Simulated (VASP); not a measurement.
# Ta2O5 (I-42m) in VASP: notebook, part 2 of 2

VASP 6.6.1. The steps go on from the part before.

## (3) Single point, PBEsol (mode 1 frozen in at +0.000 Å, equal normal strain along x and y +0.0133)

INCAR

```
PREC = Accurate ; ENCUT = 520
EDIFF = 1E-6 ; ISMEAR = 0
SIGMA = 0.05 ; LREAL = False
LASPH = True ; NELM = 100
ALGO = Normal ; ISIF = 2
LWAVE = False ; LCHARG = False
GGA = PS ; NBANDS = 35
```

KPOINTS

```
Automatic mesh
0
Gamma
  8 8 8
```

POSCAR

```
Ta2O5
1.0
   -2.6553689057      2.6553689057      4.7884217886
    2.6553689057     -2.6553689057      4.7884217886
    2.6553689057      2.6553689057     -4.7884217886
Ta O
2 5
Direct
    0.1967529825      0.1967529825      0.0000000000
    0.8032470175      0.8032470175      0.0000000000
    0.0000000000      0.0000000000      0.0000000000
    0.5000000000      0.0000000000      0.0000000000
    0.0000000000      0.5000000000      0.0000000000
    0.0000000000      0.0000000000      0.5000000000
    0.5000000000      0.5000000000      0.5000000000
```

Potentials or basis: VASP PAW PBE potentials, release 64 (Ta_pv, O).

Started as:

```
> cat potpaw_PBE.64/Ta_pv/POTCAR potpaw_PBE.64/O/POTCAR > POTCAR
> mpirun -np 1 vasp_std > vasp.out
```

OUTCAR:

```text
PREC = Accurate
   ENCUT = 520
   EDIFF = 1E-6
   ISMEAR = 0
   LREAL = False
   LASPH = True
   NELM = 100
   ISIF = 2
   GGA = PS

 ion  position               nearest neighbor table
   1  0.197  0.197  0.000-   3 1.88   4 1.95   5 1.95   7 1.95   6 1.95
   2  0.803  0.803  0.000-   3 1.88   4 1.95   5 1.95   6 1.95   7 1.95
   3  0.000  0.000  0.000-   1 1.88   2 1.88
   4  0.500  0.000  0.000-   1 1.95   2 1.95
   5  0.000  0.500  0.000-   1 1.95   2 1.95
   6  0.000  0.000  0.500-   1 1.95   2 1.95
   7  0.500  0.500  0.500-   2 1.95   1 1.95

  LATTYP: Found a body centered tetragonal cell.
 ALAT       =     5.3107378114
 C/A-ratio  =     1.8032981324

  Lattice vectors:

 A1 = (  -2.6553689057,   2.6553689057,   4.7884217886)
 A2 = (   2.6553689057,  -2.6553689057,   4.7884217886)
 A3 = (   2.6553689057,   2.6553689057,  -4.7884217886)

Analysis of symmetry for initial positions (statically):
=====================================================================
 Subroutine PRICEL returns:
 Original cell was already a primitive cell.

 Routine SETGRP: Setting up the symmetry group for a
 body centered tetragonal supercell.

 Subroutine GETGRP returns: Found 16 space group operations
 (whereof 16 operations were pure point group operations)
 out of a pool of 16 trial point group operations.

The static configuration has the point symmetry D_4h.

Analysis of symmetry for dynamics (positions and initial velocities):
=====================================================================
 Subroutine PRICEL returns:
 Original cell was already a primitive cell.

 Routine SETGRP: Setting up the symmetry group for a
 body centered tetragonal supercell.

 Subroutine GETGRP returns: Found 16 space group operations
 (whereof 16 operations were pure point group operations)
 out of a pool of 16 trial point group operations.

The dynamic configuration has the point symmetry D_4h.

 Subroutine INISYM returns: Found 16 space group operations
 (whereof 16 operations are pure point group operations),
 and found     1 'primitive' translations

----------------------------------------------------------------------------------------

                                     Primitive cell

  volume of cell :     135.0523

  direct lattice vectors                    reciprocal lattice vectors
    -2.655368906  2.655368906  4.788421789     0.000000000  0.188297754  0.104418537
     2.655368906 -2.655368906  4.788421789     0.188297754  0.000000000  0.104418537
     2.655368906  2.655368906 -4.788421789     0.188297754  0.188297754  0.000000000

  length of vectors
     6.085306178  6.085306178  6.085306178     0.215312041  0.215312041  0.266293237

  position of ions in fractional coordinates (direct lattice)
     0.196752983  0.196752983  0.000000000
     0.803247017  0.803247017  0.000000000
     0.000000000  0.000000000  0.000000000
     0.500000000  0.000000000  0.000000000
     0.000000000  0.500000000  0.000000000
     0.000000000  0.000000000  0.500000000
     0.500000000  0.500000000  0.500000000

[... 38 lines left out ...]
  0.000000  0.000000  0.000000      1.000000
  0.125000  0.000000  0.000000      8.000000
  0.250000  0.000000  0.000000      8.000000
  0.375000 -0.000000  0.000000      8.000000
  0.500000  0.000000  0.000000      4.000000
  0.125000  0.125000  0.000000      8.000000
[... 16 lines left out ...]
  0.250000  0.125000  0.125000     16.000000
  0.375000  0.125000  0.125000      8.000000
 [... further k-points ...]
   k-points           NKPTS =     59   k-points in BZ     NKDIM =     59   number of bands    NBANDS=     35
   number of dos      NEDOS =    301   number of ions     NIONS =      7
   total plane-waves  NPLWV = 110592
   dimension x,y,z NGX =    48 NGY =   48 NGZ =   48
   dimension x,y,z NGXF=    96 NGYF=   96 NGZF=   96
   ions per type =               2   5
   NGX,Y,Z   is equivalent  to a cutoff of  13.11, 13.11, 13.11 a.u.
   NGXF,Y,Z  is equivalent  to a cutoff of  26.23, 26.23, 26.23 a.u.
 SYSTEM =  unknown system
   PREC   = accura    normal or accurate (medium, high low for compatibility)
   ISTART =      0    job   : 0-new  1-cont  2-samecut
   ICHARG =      2    charge: 1-file 2-atom 10-const
   ISPIN  =      1    spin polarized calculation?
   LNONCOLLINEAR =      F non collinear calculations
   LSORBIT =      F    spin-orbit coupling
   LASPH  =      T    aspherical Exc in radial PAW
   ENCUT  =  520.0 eV  38.22 Ry    6.18 a.u.  11.31 11.31 11.31*2*pi/ulx,y,z
   NELM   =    100;   NELMIN=  2; NELMDL= -5     # of ELM steps
   EDIFF  = 0.1E-05   stopping-criterion for ELM
   LREAL  =      F    real-space projection
   EDIFFG = 0.1E-04   stopping-criterion for IOM
   NSW    =      0    number of steps for IOM
   IBRION =     -1    ionic relax: 0-MD 1-quasi-New 2-CG
   NFREE  =      0    steps in history (QN), initial steepest desc. (CG)
   ISIF   =      2    stress and relaxation
   ISYM   =      2    0-nonsym 1-usesym 2-fastsym
   POTIM  = 0.5000    time-step for ionic-motion
   TEBEG  =    0.0;   TEEND  =   0.0 temperature during run
   PSTRESS=    0.0 pullay stress
   NELECT =      52.0000    total number of electrons
   NUPDOWN=      -1.0000    fix difference up-down
   EMIN   =  10.00;   EMAX   =-10.00  energy-range for DOS
   EFERMI =   0.00;   METHOD = LEGACY
   ISMEAR =     0;   SIGMA  =   0.05  broadening in eV -4-tet -1-fermi 0-gaus
   EFERMI_NEDOS =   21; number of points for ismear=-14 and -15
   IALGO  =     38    algorithm
   IMIX   =      4    mixing-type and parameters
     AMIX     =   0.40;   BMIX     =  1.00
     AMIX_MAG =   1.60;   BMIX_MAG =  1.00
  volume/ion in A,a.u.               =      19.29       130.20
  Fermi-wavevector in a.u.,A,eV,Ry     =   1.190991  2.250647 19.299322  1.418460
  Thomas-Fermi vector in A             =   2.327063
   LORBIT       =      0    0 simple, 1 ext, 2 COOP (PROOUT), +10 PAW based schemes
   GGA     = PS    functional components
   LHFCALC =     F    Hartree Fock is set to
   AEXX    =    0.0000 exact exchange contribution
   IVDW    =     0    specifies the selected vdW correction
   LEPSILON=     F    determine dielectric tensor
   LRPA    =     F    only Hartree local field effects (RPA)
 non-spin polarized calculation
 Gauss-broadening in eV      SIGMA  =   0.05
  energy-cutoff  :      520.00
  volume of cell :      135.05
 maximum number of plane-waves:      3668
 NGX is ok and might be reduce to    48
   NGX = 23   NGY = 23   NGZ = 23

 number of electron      51.9999999 magnetization

 Free energy of the ion-electron system (eV)
  ---------------------------------------------------
  ext. energy  EPLUGINS =         0.00000000
  ---------------------------------------------------
  free energy    TOTEN  =       -70.03395538 eV

  energy without entropy =      -70.03395538  energy(sigma->0) =      -70.03395538

 E-fermi :  -0.0036     XC(G=0):  -8.0936

 val. band max:       -0.3047152490   @ k =   0.0000   0.0000   0.0000
 cond. band min:       1.2430664969   @ k =   0.0000   0.0000   0.0000
 fundamental gap:      1.5477817459
 Fermi energy:        -0.0036256000

 k-point     1 :       0.0000    0.0000    0.0000
  band No.  band energies     occupation
      1     -35.6882      2.00000
      2     -35.5812      2.00000
      3     -35.3867      2.00000
      4     -35.3867      2.00000
      5     -35.2885      2.00000
      6     -35.2885      2.00000
[... 901 lines left out ...]
     34       5.2192      0.00000
     35       6.1310      0.00000

 [... further k-points ...]

------------------------ aborting loop because EDIFF is reached ----------------------------------------

  FORCE on cell =-STRESS in cart. coord.  units (eV):
  Direction    XX          YY          ZZ          XY          YZ          ZX
  --------------------------------------------------------------------------------------
  -------------------------------------------------------------------------------------
  Total       -4.4628764     -4.4628764     -0.6574969      0.0000000      0.0000000      0.0000000
  in kB      -52.9448013    -52.9448013     -7.8001358      0.0000000      0.0000000      0.0000000
  external PRESSURE =     -37.8965794 kB  Pullay stress =       0.0000000 kB

 VOLUME and BASIS-vectors are now :
 -----------------------------------------------------------------------------
  energy-cutoff  :      520.00
  volume of cell :      135.05
      direct lattice vectors                 reciprocal lattice vectors
    -2.655368906  2.655368906  4.788421789     0.000000000  0.188297754  0.104418537
     2.655368906 -2.655368906  4.788421789     0.188297754  0.000000000  0.104418537
     2.655368906  2.655368906 -4.788421789     0.188297754  0.188297754  0.000000000

 POSITION                                       TOTAL-FORCE (eV/Angst)
 -----------------------------------------------------------------------------------
      0.00000      0.00000      1.88427        -0.000000     -0.000000      0.674840
      0.00000      0.00000      7.69257         0.000000      0.000000     -0.674840
      0.00000      0.00000      0.00000        -0.000000     -0.000000     -0.000000
     -1.32768      1.32768      2.39421        -0.000000     -0.000000      0.000000
      1.32768     -1.32768      2.39421        -0.000000     -0.000000     -0.000000
      1.32768      1.32768     -2.39421        -0.000000     -0.000000      0.000000
      1.32768      1.32768      2.39421        -0.000000     -0.000000     -0.000000
 -----------------------------------------------------------------------------------
    total drift:                                0.000000      0.000000     -0.000000

  FREE ENERGIE OF THE ION-ELECTRON SYSTEM (eV)
  ---------------------------------------------------
  free  energy   TOTEN  =       -70.0339553844 eV

  energy  without entropy=      -70.0339553844  energy(sigma->0) =      -70.03395538
```

Run time: 2.4 min. Hardware: 1 thread of Intel Xeon 6975P-C (Granite Rapids), shared host; peak memory 0.44 GiB.

What came out:

```
Free energy            : -70.0340 eV
Pressure               : -3.8 GPa
Largest force          : 0.675 eV/Å
Band gap on the k mesh : 1.55 eV, direct
```

Forces on the atoms (eV/Å):
```
Ta   0.000  0.000  0.675
Ta   0.000  0.000 -0.675
O    0.000  0.000  0.000
O    0.000  0.000  0.000
O    0.000  0.000  0.000
O    0.000  0.000  0.000
O    0.000  0.000  0.000
```

Caveat: the PAW data sets were made with another functional, which shifts forces and pressure a little; spin-orbit coupling is left out, which moves the levels of the heavy elements. A k mesh can miss the band edges.

## (4) Single point, PBEsol (mode 1 frozen in at -0.341 Å, equal normal strain along x and y +0.0133)

INCAR

```
SYSTEM = Ta2O5
PREC = Accurate
ENCUT = 520
EDIFF = 1E-7
ISMEAR = 0
SIGMA = 0.05
LREAL = .False.
LASPH = .True.
NELM = 80
ALGO = Normal
ISIF = 2
LWAVE = .False.
LCHARG = .True.
GGA = PS
LELF = .True.
LVHAR = .True.
NBANDS = 35
```

KPOINTS

```
regular mesh
0
Gamma
  8 8 8
  0 0 0
```

POSCAR

```
Ta2O5
1.0
   -2.6553689057      2.6553689057      4.7884217886
    2.6553689057     -2.6553689057      4.7884217886
    2.6553689057      2.6553689057     -4.7884217886
Ta O
2 5
Direct
    0.1967529825      0.1967529825      0.0000000000
    0.8032470175      0.8032470175      0.0000000000
    0.0000000000      0.0000000000      0.0000000000
    0.4837703469     -0.0499592674      0.0000000000
   -0.0499592674      0.4837703469      0.0000000000
    0.0499592674      0.0499592674      0.5337296143
    0.5162296531      0.5162296531      0.4662703857
```

Started as:

```
> cat potpaw_PBE.64/Ta_pv/POTCAR potpaw_PBE.64/O/POTCAR > POTCAR
> mpirun -np 1 vasp_std > vasp.out
```

Wall time 2.9 min (1 thread of Intel Xeon 6975P-C (Granite Rapids), shared host); peak memory 0.45 GiB.

The run converged. Its results:

| Item | Value |
| --- | --- |
| Free energy | -70.0833 eV |
| Pressure | -8.7 GPa |
| Largest force | 1.832 eV/Å |
| Band gap on the k mesh | 1.92 eV, indirect (least direct gap 1.94 eV) |

Forces in eV/Å, atoms in the order of the input:
```
Ta   0.000  0.000  1.832
Ta   0.000  0.000 -1.832
O    0.000  0.000  0.000
O   -0.101  0.101  0.245
O    0.101 -0.101  0.245
O    0.101  0.101 -0.245
O   -0.101 -0.101 -0.245
```

Stress tensor (GPa, compression positive):
```
-12.08   0.00   0.00
  0.00 -12.08   0.00
  0.00   0.00  -1.95
```

Levels at points of the mesh, in eV from the valence-band top:
```
           k point  band 24  band 25  band 26  band 27  band 28  band 29
(0.00, 0.00, 0.00)    -0.97    -0.97    -0.02     1.92     3.25     3.25
(0.50, 0.00, 0.00)    -1.48    -0.59    -0.56     2.92     2.98     4.02
(0.50, 0.50, 0.00)    -2.10    -1.25    -1.20     3.00     4.04     4.45
(0.50, 0.50, 0.50)    -1.01    -1.01     0.00     2.03     3.97     3.97
```

Caveat: the PAW data sets were made with another functional, which shifts forces and pressure a little; spin-orbit coupling is left out, which moves the levels of the heavy elements.

## (5) The runs side by side

| cell | gap on the mesh (eV) | pressure (GPa) | largest force (eV/Å) |
| --- | --- | --- | --- |
| mode 1 frozen in at -0.170 Å, equal normal strain along x and y +0.0133 | 1.66 | -5.2 | 1.01 |
| mode 1 frozen in at +0.000 Å, equal normal strain along x and y +0.0133 | 1.55 | -3.8 | 0.67 |
| mode 1 frozen in at -0.341 Å, equal normal strain along x and y +0.0133 | 1.92 | -8.7 | 1.83 |

Alike in all rows: task single point; level PBEsol; potentials or basis VASP PAW PBE potentials, release 64 (Ta_pv, O); no spin polarisation; k mesh 8 × 8 × 8; cutoff (eV) 520; smearing gaussian 0.05 eV.

Caveats: the PAW data sets were made with another functional, which shifts forces and pressure a little; spin-orbit coupling is left out, which moves the levels of the heavy elements.

Absolute energies hang on the potentials; compare differences alone.
